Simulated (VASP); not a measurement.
# TiOs (Pm-3m) in VASP: further runs, part 2 of 2

VASP 6.6.1. Earlier steps stand in the parts before.

### Step 4. Single point, r2SCAN

This run uses another cell than the first one, of 14.32 Å³/atom.

File POSCAR:

```
TiOs
1.0
    3.0597497900      0.0000000000      0.0000000000
    0.0000000000      3.0597497900      0.0000000000
    0.0000000000      0.0000000000      3.0597497900
Ti Os
1 1
Direct
    0.5000000000      0.5000000000      0.5000000000
    0.0000000000      0.0000000000      0.0000000000
```

File INCAR.step1:

```
PREC = Accurate
ENCUT = 520
ISMEAR = -1
SIGMA = 0.1
LREAL = F
LASPH = T
NELM = 60
NBANDS = 17
GGA = PE
ALGO = Normal
EDIFF = 1E-4
LWAVE = T
LCHARG = F
```

File INCAR.step2:

```
PREC = Accurate
ENCUT = 520
EDIFF = 1E-6
ISMEAR = -1
SIGMA = 0.1
LREAL = F
LASPH = T
NELM = 60
ALGO = Normal
ISIF = 2
LWAVE = F
LCHARG = F
METAGGA = R2SCAN
LMIXTAU = T
NBANDS = 17
ISTART = 1
```

File KPOINTS:

```
Automatic mesh
0
Gamma
  11 11 11
```

Potentials or basis: VASP PAW PBE potentials, release 64 (Ti_sv, Os).

The run is started by

```bash
$ cat potpaw_PBE.64/Ti_sv/POTCAR potpaw_PBE.64/Os/POTCAR > POTCAR
$ cp INCAR.step1 INCAR
$ mpirun -np 1 vasp_std > vasp.out
$ cp INCAR.step2 INCAR
$ mpirun -np 1 vasp_std > vasp.out
```

OUTCAR:

```text
PREC = Accurate
   ENCUT = 520
   EDIFF = 1E-6
   ISMEAR = -1
   LREAL = F
   LASPH = T
   NELM = 60
   ISIF = 2
   METAGGA = R2SCAN
   ISTART = 1

 ion  position               nearest neighbor table
   1  0.500  0.500  0.500-   2 2.65   2 2.65   2 2.65   2 2.65   2 2.65   2 2.65   2 2.65   2 2.65

   2  0.000  0.000  0.000-   1 2.65   1 2.65   1 2.65   1 2.65   1 2.65   1 2.65   1 2.65   1 2.65

  LATTYP: Found a simple cubic cell.
 ALAT       =     3.0597497900

  Lattice vectors:

 A1 = (   3.0597497900,   0.0000000000,   0.0000000000)
 A2 = (   0.0000000000,   3.0597497900,   0.0000000000)
 A3 = (   0.0000000000,   0.0000000000,   3.0597497900)

Analysis of symmetry for initial positions (statically):
=====================================================================
 Subroutine PRICEL returns:
 Original cell was already a primitive cell.

 Routine SETGRP: Setting up the symmetry group for a
 simple cubic supercell.

 Subroutine GETGRP returns: Found 48 space group operations
 (whereof 48 operations were pure point group operations)
 out of a pool of 48 trial point group operations.

The static configuration has the point symmetry O_h .

Analysis of symmetry for dynamics (positions and initial velocities):
[... 154 lines left out ...]
  ---------------------------------------------------
  free energy    TOTEN  =       -67.61028279 eV

  energy without entropy =      -67.59702048  energy(sigma->0) =      -67.60365163

 E-fermi :   9.6410     XC(G=0): -14.3627

 val. band max:        9.5851142539   @ k =   0.4545   0.4545   0.0909
 cond. band min:       9.6613002332   @ k =   0.4545   0.0909   0.0909
 fundamental gap:      0.0761859792
 Fermi energy:         9.6409913301

 k-point     1 :       0.0000    0.0000    0.0000
  band No.  band energies     occupation
      1     -49.7445      2.00000
      2     -24.8372      2.00000
      3     -24.8372      2.00000
      4     -24.8372      2.00000
      5       0.5148      2.00000
      6       3.9987      2.00000
[... 457 lines left out ...]
      4     -24.8512      2.00000
      5       2.3653      2.00000
      6       4.9747      2.00000
[... 9 lines left out ...]
     16      16.1591      0.00000
     17      22.0703      0.00000

 [... further k-points ...]
[... 5 lines left out ...]
  --------------------------------------------------------------------------------------
  -------------------------------------------------------------------------------------
  Total        1.1708830      1.1708830      1.1708830      0.0000000      0.0000000      0.0000000
  in kB       65.4886934     65.4886934     65.4886934      0.0000000      0.0000000      0.0000000
  external PRESSURE =      65.4886934 kB  Pullay stress =       0.0000000 kB

 VOLUME and BASIS-vectors are now :
 -----------------------------------------------------------------------------
  energy-cutoff  :      520.00
  volume of cell :       28.65
      direct lattice vectors                 reciprocal lattice vectors
     3.059749790  0.000000000  0.000000000     0.326824109  0.000000000  0.000000000
     0.000000000  3.059749790  0.000000000     0.000000000  0.326824109  0.000000000
     0.000000000  0.000000000  3.059749790     0.000000000  0.000000000  0.326824109

 POSITION                                       TOTAL-FORCE (eV/Angst)
 -----------------------------------------------------------------------------------
      1.52987      1.52987      1.52987         0.000000      0.000000      0.000000
      0.00000      0.00000      0.00000         0.000000      0.000000      0.000000
 -----------------------------------------------------------------------------------
    total drift:                                0.000000      0.000000     -0.000000

  FREE ENERGIE OF THE ION-ELECTRON SYSTEM (eV)
  ---------------------------------------------------
  free  energy   TOTEN  =       -67.6102827858 eV

  energy  without entropy=      -67.5970204826  energy(sigma->0) =      -67.60365163
```

Wall time 47 s (1 thread of Intel Xeon Platinum 8488C (Sapphire Rapids), shared host); peak memory 0.16 GiB.

Results:

| Quantity | Value |
| --- | --- |
| Free energy | -67.6103 eV |
| Pressure | 6.5 GPa |
| Band gap on the k mesh | zero (bands 10 and 11 overlap by 0.66 eV) |

Caveat: the cell stands under pressure; the PAW data sets were made with another functional, which shifts forces and pressure a little; spin-orbit coupling is left out, which moves the levels of the heavy elements.

### Step 5. Single point, r2SCAN

This run uses another cell than the first one, of 14.62 Å³/atom.

File POSCAR:

```
TiOs
1.0
    3.0804244042      0.0000000000      0.0000000000
    0.0000000000      3.0804244042      0.0000000000
    0.0000000000      0.0000000000      3.0804244042
Ti Os
1 1
Direct
    0.5000000000      0.5000000000      0.5000000000
    0.0000000000      0.0000000000      0.0000000000
```

File INCAR.step1:

```
SYSTEM = TiOs
ALGO = Normal
EDIFF = 1E-4
ENCUT = 520
GGA = PE
ISMEAR = -1
LASPH = .True.
LCHARG = .False.
LREAL = .False.
LWAVE = .True.
NBANDS = 17
NELM = 80
PREC = Accurate
SIGMA = 0.1
```

File INCAR.step2:

```
SYSTEM = TiOs
ALGO = Normal
EDIFF = 1E-7
ENCUT = 520
ISIF = 2
ISMEAR = -1
ISTART = 1
LASPH = .True.
LCHARG = .False.
LMIXTAU = .True.
LREAL = .False.
LWAVE = .False.
METAGGA = R2SCAN
NBANDS = 17
NELM = 80
PREC = Accurate
SIGMA = 0.1
```

File KPOINTS:

```
k-points
0
Gamma
  10 10 10
  0 0 0
```

The run is started by

```bash
$ cat potpaw_PBE.64/Ti_sv/POTCAR potpaw_PBE.64/Os/POTCAR > POTCAR
$ cp INCAR.step1 INCAR
$ mpirun -np 1 vasp_std > vasp.out
$ cp INCAR.step2 INCAR
$ mpirun -np 1 vasp_std > vasp.out
```

Run time: 50 s. Hardware: 1 thread of Intel Xeon Platinum 8488C (Sapphire Rapids), shared host; peak memory 0.16 GiB.

Results (log left out):

| Item | Value |
| --- | --- |
| Free energy | -67.6316 eV |
| Pressure | 0.7 GPa |
| Band gap on the k mesh | zero (bands 10 and 11 overlap by 1.20 eV) |

Levels at points of the mesh, in eV from the Fermi level:
```
           k point  band 7  band 8  band 9  band 10  band 11  band 12  band 13  band 14
(0.00, 0.00, 0.00)   -5.51   -1.50   -1.50    -1.50     2.04     2.04     3.73     3.73
(0.50, 0.00, 0.00)   -3.64   -1.89   -1.89    -0.83    -0.28     0.66     0.66     2.01
(0.50, 0.50, 0.00)   -3.42   -3.42    0.74     0.74     1.22     1.36     2.29     3.13
(0.50, 0.50, 0.50)   -4.03   -1.71   -1.71    -1.71     1.48     1.48     3.21     3.21
```

Caveat: the PAW data sets were made with another functional, which shifts forces and pressure a little; spin-orbit coupling is left out, which moves the levels of the heavy elements.

### Step 6. Single point, r2SCAN

This run uses another cell than the first one, of 14.62 Å³/atom.

File POSCAR:

```
TiOs
1.0
    3.0804244000      0.0000000000      0.0000000000
    0.0000000000      3.0804244000      0.0000000000
    0.0000000000      0.0000000000      3.0804244000
Ti Os
1 1
Direct
    0.5000000000      0.5000000000      0.5000000000
    0.0000000000      0.0000000000      0.0000000000
```

File INCAR.step1:

```
SYSTEM = TiOs
ALGO = Normal
EDIFF = 1E-4
ENCUT = 520
GGA = PE
ISMEAR = -1
LASPH = .TRUE.
LCHARG = .FALSE.
LREAL = .FALSE.
LWAVE = .TRUE.
NBANDS = 17
NELM = 80
PREC = Accurate
SIGMA = 0.1
```

File INCAR.step2:

```
SYSTEM = TiOs
ALGO = Normal
EDIFF = 1E-6
ENCUT = 520
ISIF = 2
ISMEAR = -1
ISTART = 1
LASPH = .TRUE.
LCHARG = .FALSE.
LMIXTAU = .TRUE.
LREAL = .FALSE.
LWAVE = .FALSE.
METAGGA = R2SCAN
NBANDS = 17
NELM = 80
PREC = Accurate
SIGMA = 0.1
```

File KPOINTS:

```
k-points
0
G
  11 11 11
  0 0 0
```

Potentials or basis: VASP PAW PBE potentials, release 64 (Ti_sv, Os).

The run is started by

```bash
$ cat potpaw_PBE.64/Ti_sv/POTCAR potpaw_PBE.64/Os/POTCAR > POTCAR
$ cp INCAR.step1 INCAR
$ mpirun -np 1 vasp_std > vasp.out
$ cp INCAR.step2 INCAR
$ mpirun -np 1 vasp_std > vasp.out
```

Wall time 49 s (1 thread of Intel Xeon Platinum 8488C (Sapphire Rapids), shared host); peak memory 0.16 GiB.

It converged, with:

| Quantity | Value |
| --- | --- |
| Free energy | -67.6241 eV |
| Pressure | 0.9 GPa |
| Band gap on the k mesh | zero (bands 10 and 11 overlap by 0.63 eV) |

Levels at points of the mesh, in eV from the Fermi level:
```
           k point  band 7  band 8  band 9  band 10  band 11  band 12  band 13  band 14
(0.00, 0.00, 0.00)   -5.48   -1.46   -1.46    -1.46     2.07     2.07     3.76     3.76
```

Caveat: the PAW data sets were made with another functional, which shifts forces and pressure a little; spin-orbit coupling is left out, which moves the levels of the heavy elements.

### Step 7. The runs side by side

| cell | k mesh | gap on the mesh (eV) | pressure (GPa) |
| --- | --- | --- | --- |
| a = 3.018 Å, 2 atoms | 11 × 11 × 11 | none | 19.8 |
| a = 3.039 Å, 2 atoms | 11 × 11 × 11 | none | 12.9 |
| a = 3.060 Å, 2 atoms | 11 × 11 × 11 | none | 6.5 |
| a = 3.080 Å, 2 atoms | 10 × 10 × 10 | none | 0.7 |
| a = 3.080 Å, 2 atoms | 11 × 11 × 11 | none | 0.9 |

Alike in all rows: task single point; level r2SCAN; potentials or basis VASP PAW PBE potentials, release 64 (Ti_sv, Os); no spin polarisation; cutoff (eV) 520; smearing fermi-dirac 0.1 eV.

Caveats: the PAW data sets were made with another functional, which shifts forces and pressure a little; spin-orbit coupling is left out, which moves the levels of the heavy elements; the cell stands under pressure (at least some runs).

Absolute energies hang on the potentials; compare differences alone.

The gap in the log of VASP goes by the Fermi energy; the results here count the filled bands.